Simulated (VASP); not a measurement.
# InP (I-4m2) in VASP: further runs

Runs on InP. Level: r2SCAN. Tasks: single point.

All numbers are computed with VASP 6.6.1; they aren't measurements. Logs are shortened: lines on timing, memory, paths and dates and some standing lists are left out, and cuts for length are marked.

**1. The cell of the first run**

The structure is tetragonal, space group I-4m2 (No. 119). The conventional cell has a = 4.061 Å, b = 4.061 Å, c = 5.995 Å, α = 90.00°, β = 90.00°, γ = 90.00°. In (site symmetry -4m2) has 4 P at 2.52 Å as nearest neighbours. Around P (site symmetry -4m2) lie 4 In at 2.52 Å.

**2. Single point, r2SCAN (biaxial strain -2%)**

The input, POSCAR:

```
InP
1.0
    0.0000000000      2.8718900000      2.9973887159
    2.8718900000      0.0000000000      2.9973887159
    2.8718900000      2.8718900000      0.0000000000
In P
1 1
Direct
    0.0000000000      0.0000000000      0.0000000000
    0.7500000000      0.7500000000      0.7500000000
```

The input, INCAR.step1:

```
  PREC = Accurate
  ENCUT = 520
  ISMEAR = 0
  SIGMA = 0.01
  LREAL = F
  LASPH = T
  NELM = 80
  NBANDS = 16
  GGA = PE
  ALGO = Normal
  EDIFF = 1E-4
  LWAVE = T
  LCHARG = F
  LUSENCCL = F
```

The input, INCAR.step2:

```
  PREC = Accurate
  ENCUT = 520
  EDIFF = 1E-6
  ISMEAR = 0
  SIGMA = 0.01
  LREAL = F
  LASPH = T
  NELM = 80
  ALGO = Normal
  ISIF = 2
  LWAVE = F
  LCHARG = T
  METAGGA = R2SCAN
  LMIXTAU = T
  LELF = T
  LVHAR = T
  NBANDS = 16
  ISTART = 1
  LUSENCCL = F
```

The input, KPOINTS:

```
regular mesh
0
Gamma
  6 6 6
```

Potentials or basis: VASP PAW PBE potentials, release 64 (In_d, P).

Run with:

```sh
cat potpaw_PBE.64/In_d/POTCAR potpaw_PBE.64/P/POTCAR > POTCAR
cp INCAR.step1 INCAR
mpirun -np 1 vasp_std > vasp.out
cp INCAR.step2 INCAR
mpirun -np 1 vasp_std > vasp.out
```

OUTCAR:

```text
PREC = Accurate
   ENCUT = 520
   EDIFF = 1E-6
   ISMEAR = 0
   LREAL = F
   LASPH = T
   NELM = 80
   ISIF = 2
   METAGGA = R2SCAN
   ISTART = 1

 ion  position               nearest neighbor table
   1  0.000  0.000  0.000-   2 2.52   2 2.52   2 2.52   2 2.52
   2  0.750  0.750  0.750-   1 2.52   1 2.52   1 2.52   1 2.52

  LATTYP: Found a body centered tetragonal cell.
 ALAT       =     4.0614657876
 C/A-ratio  =     1.4760132783

  Lattice vectors:

 A1 = (  -2.8718900000,   0.0000000000,   2.9973887159)
 A2 = (   2.8718900000,   0.0000000000,   2.9973887159)
 A3 = (   0.0000000000,   2.8718900000,  -2.9973887159)

Analysis of symmetry for initial positions (statically):
=====================================================================
 Subroutine PRICEL returns:
 Original cell was already a primitive cell.

 Routine SETGRP: Setting up the symmetry group for a
 body centered tetragonal supercell.

 Subroutine GETGRP returns: Found  8 space group operations
 (whereof  8 operations were pure point group operations)
 out of a pool of 16 trial point group operations.

The static configuration has the point symmetry D_2d.

Analysis of symmetry for dynamics (positions and initial velocities):
=====================================================================
 Subroutine PRICEL returns:
 Original cell was already a primitive cell.

 Routine SETGRP: Setting up the symmetry group for a
 body centered tetragonal supercell.

 Subroutine GETGRP returns: Found  8 space group operations
 (whereof  8 operations were pure point group operations)
 out of a pool of 16 trial point group operations.

The dynamic configuration has the point symmetry D_2d.

 Subroutine INISYM returns: Found  8 space group operations
 (whereof  8 operations are pure point group operations),
 and found     1 'primitive' translations

----------------------------------------------------------------------------------------

                                     Primitive cell

  volume of cell :      49.4434

  direct lattice vectors                    reciprocal lattice vectors
     0.000000000  2.871890000  2.997388716    -0.174101376  0.174101376  0.166811864
     2.871890000  0.000000000  2.997388716     0.174101376 -0.174101376  0.166811864
     2.871890000  2.871890000  0.000000000     0.174101376  0.174101376 -0.166811864

  length of vectors
     4.151155416  4.151155416  4.061465788     0.297403390  0.297403390  0.297403390

  position of ions in fractional coordinates (direct lattice)
[... 79 lines left out ...]
   EDIFF  = 0.1E-05   stopping-criterion for ELM
   LREAL  =      F    real-space projection
   EDIFFG = 0.1E-04   stopping-criterion for IOM
   NSW    =      0    number of steps for IOM
   IBRION =     -1    ionic relax: 0-MD 1-quasi-New 2-CG
   NFREE  =      0    steps in history (QN), initial steepest desc. (CG)
   ISIF   =      2    stress and relaxation
   ISYM   =      2    0-nonsym 1-usesym 2-fastsym
   POTIM  = 0.5000    time-step for ionic-motion
   TEBEG  =    0.0;   TEEND  =   0.0 temperature during run
   PSTRESS=    0.0 pullay stress
   NELECT =      18.0000    total number of electrons
   NUPDOWN=      -1.0000    fix difference up-down
   EMIN   =  10.00;   EMAX   =-10.00  energy-range for DOS
   EFERMI =   0.00;   METHOD = LEGACY
   ISMEAR =     0;   SIGMA  =   0.01  broadening in eV -4-tet -1-fermi 0-gaus
   EFERMI_NEDOS =   21; number of points for ismear=-14 and -15
   IALGO  =     38    algorithm
   IMIX   =      4    mixing-type and parameters
     AMIX     =   0.40;   BMIX     =  1.00
     AMIX_MAG =   1.60;   BMIX_MAG =  1.00
  volume/ion in A,a.u.               =      24.72       166.83
  Fermi-wavevector in a.u.,A,eV,Ry     =   1.168950  2.208996 18.591616  1.366445
  Thomas-Fermi vector in A             =   2.305430
   LORBIT       =      0    0 simple, 1 ext, 2 COOP (PROOUT), +10 PAW based schemes
   METAGGA = R2SCAN    functional components
   LHFCALC =     F    Hartree Fock is set to
   AEXX    =    0.0000 exact exchange contribution
   IVDW    =     0    specifies the selected vdW correction
   LEPSILON=     F    determine dielectric tensor
   LRPA    =     F    only Hartree local field effects (RPA)
 non-spin polarized calculation
 Gauss-broadening in eV      SIGMA  =   0.01
  energy-cutoff  :      520.00
  volume of cell :       49.44
 maximum number of plane-waves:      1347
   NGX = 15   NGY = 15   NGZ = 15

 number of electron      18.0000005 magnetization

 Free energy of the ion-electron system (eV)
  ---------------------------------------------------
  ext. energy  EPLUGINS =         0.00000000
  ---------------------------------------------------
  free energy    TOTEN  =       -32.26106969 eV

  energy without entropy =      -32.26106969  energy(sigma->0) =      -32.26106969

 E-fermi :   5.3427     XC(G=0):  -9.9655

 val. band max:        5.2912782271   @ k =   0.0000   0.0000   0.0000
 cond. band min:       6.4778025990   @ k =   0.0000   0.0000   0.0000
 fundamental gap:      1.1865243719
 Fermi energy:         5.3427444876

 k-point     1 :       0.0000    0.0000    0.0000
  band No.  band energies     occupation
      1      -9.4957      2.00000
      2      -9.4757      2.00000
      3      -9.4756      2.00000
      4      -9.2969      2.00000
      5      -9.2926      2.00000
      6      -6.9079      2.00000
[... 433 lines left out ...]
      3      -9.3780      2.00000
      4      -9.3406      2.00000
      5      -9.2584      2.00000
      6      -4.5381      2.00000
[... 8 lines left out ...]
     15      16.6133      0.00000
     16      18.1585      0.00000

 [... further k-points ...]

------------------------ aborting loop because EDIFF is reached ----------------------------------------

  FORCE on cell =-STRESS in cart. coord.  units (eV):
  Direction    XX          YY          ZZ          XY          YZ          ZX
  --------------------------------------------------------------------------------------
  -------------------------------------------------------------------------------------
  Total        1.1110898      1.1110898      0.4779383      0.0000000      0.0000000      0.0000000
  in kB       36.0040253     36.0040253     15.4872308      0.0000000      0.0000000      0.0000000
  external PRESSURE =      29.1650938 kB  Pullay stress =       0.0000000 kB

 VOLUME and BASIS-vectors are now :
 -----------------------------------------------------------------------------
  energy-cutoff  :      520.00
  volume of cell :       49.44
      direct lattice vectors                 reciprocal lattice vectors
     0.000000000  2.871890000  2.997388716    -0.174101376  0.174101376  0.166811864
     2.871890000  0.000000000  2.997388716     0.174101376 -0.174101376  0.166811864
     2.871890000  2.871890000  0.000000000     0.174101376  0.174101376 -0.166811864

 POSITION                                       TOTAL-FORCE (eV/Angst)
 -----------------------------------------------------------------------------------
      0.00000      0.00000      0.00000         0.000000     -0.000000     -0.000000
      4.30783      4.30783      4.49608        -0.000000      0.000000      0.000000
 -----------------------------------------------------------------------------------
    total drift:                               -0.000031     -0.000031     -0.000009

  FREE ENERGIE OF THE ION-ELECTRON SYSTEM (eV)
  ---------------------------------------------------
  free  energy   TOTEN  =       -32.2610696907 eV

  energy  without entropy=      -32.2610696907  energy(sigma->0) =      -32.26106969
```

OUTCAR.step1:

```text
PREC = Accurate
   ENCUT = 520
   ISMEAR = 0
   LREAL = F
   LASPH = T
[... 678 lines left out ...]
 -----------------------------------------------------------------------------------
      0.00000      0.00000      0.00000        -0.000000      0.000000      0.000000
      4.30783      4.30783      4.49608         0.000000     -0.000000      0.000000
 -----------------------------------------------------------------------------------
    total drift:                               -0.000002     -0.000002      0.000003

  FREE ENERGIE OF THE ION-ELECTRON SYSTEM (eV)
  ---------------------------------------------------
  free  energy   TOTEN  =        -8.3399911313 eV

  energy  without entropy=       -8.3399911313  energy(sigma->0) =       -8.33999113
```

It took 39 s on 1 × NVIDIA H100 80GB with 1 thread of AMD EPYC 7R13 (Zen 3), shared host; peak memory 1.2 GiB.

Results:

```
Free energy            : -32.2611 eV
Pressure               : 2.9 GPa
Band gap on the k mesh : 1.19 eV, direct
```

Levels at points of the mesh, in eV from the valence-band top:
```tsv
k point	band 6	band 7	band 8	band 9	band 10	band 11	band 12	band 13
(0.00, 0.00, 0.00)	-12.20	-0.23	0.00	0.00	1.19	4.35	4.35	4.42
(0.50, 0.00, 0.00)	-10.33	-6.06	-1.26	-0.96	1.80	4.97	5.24	7.53
(0.50, 0.50, 0.00)	-9.74	-6.22	-2.37	-2.37	2.08	2.75	9.63	10.39
(0.50, 0.00, 0.50)	-9.58	-5.94	-2.64	-2.62	1.82	2.34	10.06	10.14
```

Caveat: the PAW data sets were made with another functional, which shifts forces and pressure a little; spin-orbit coupling is left out, which moves the levels of the heavy elements.

(Part 1 of 2 ends here.)
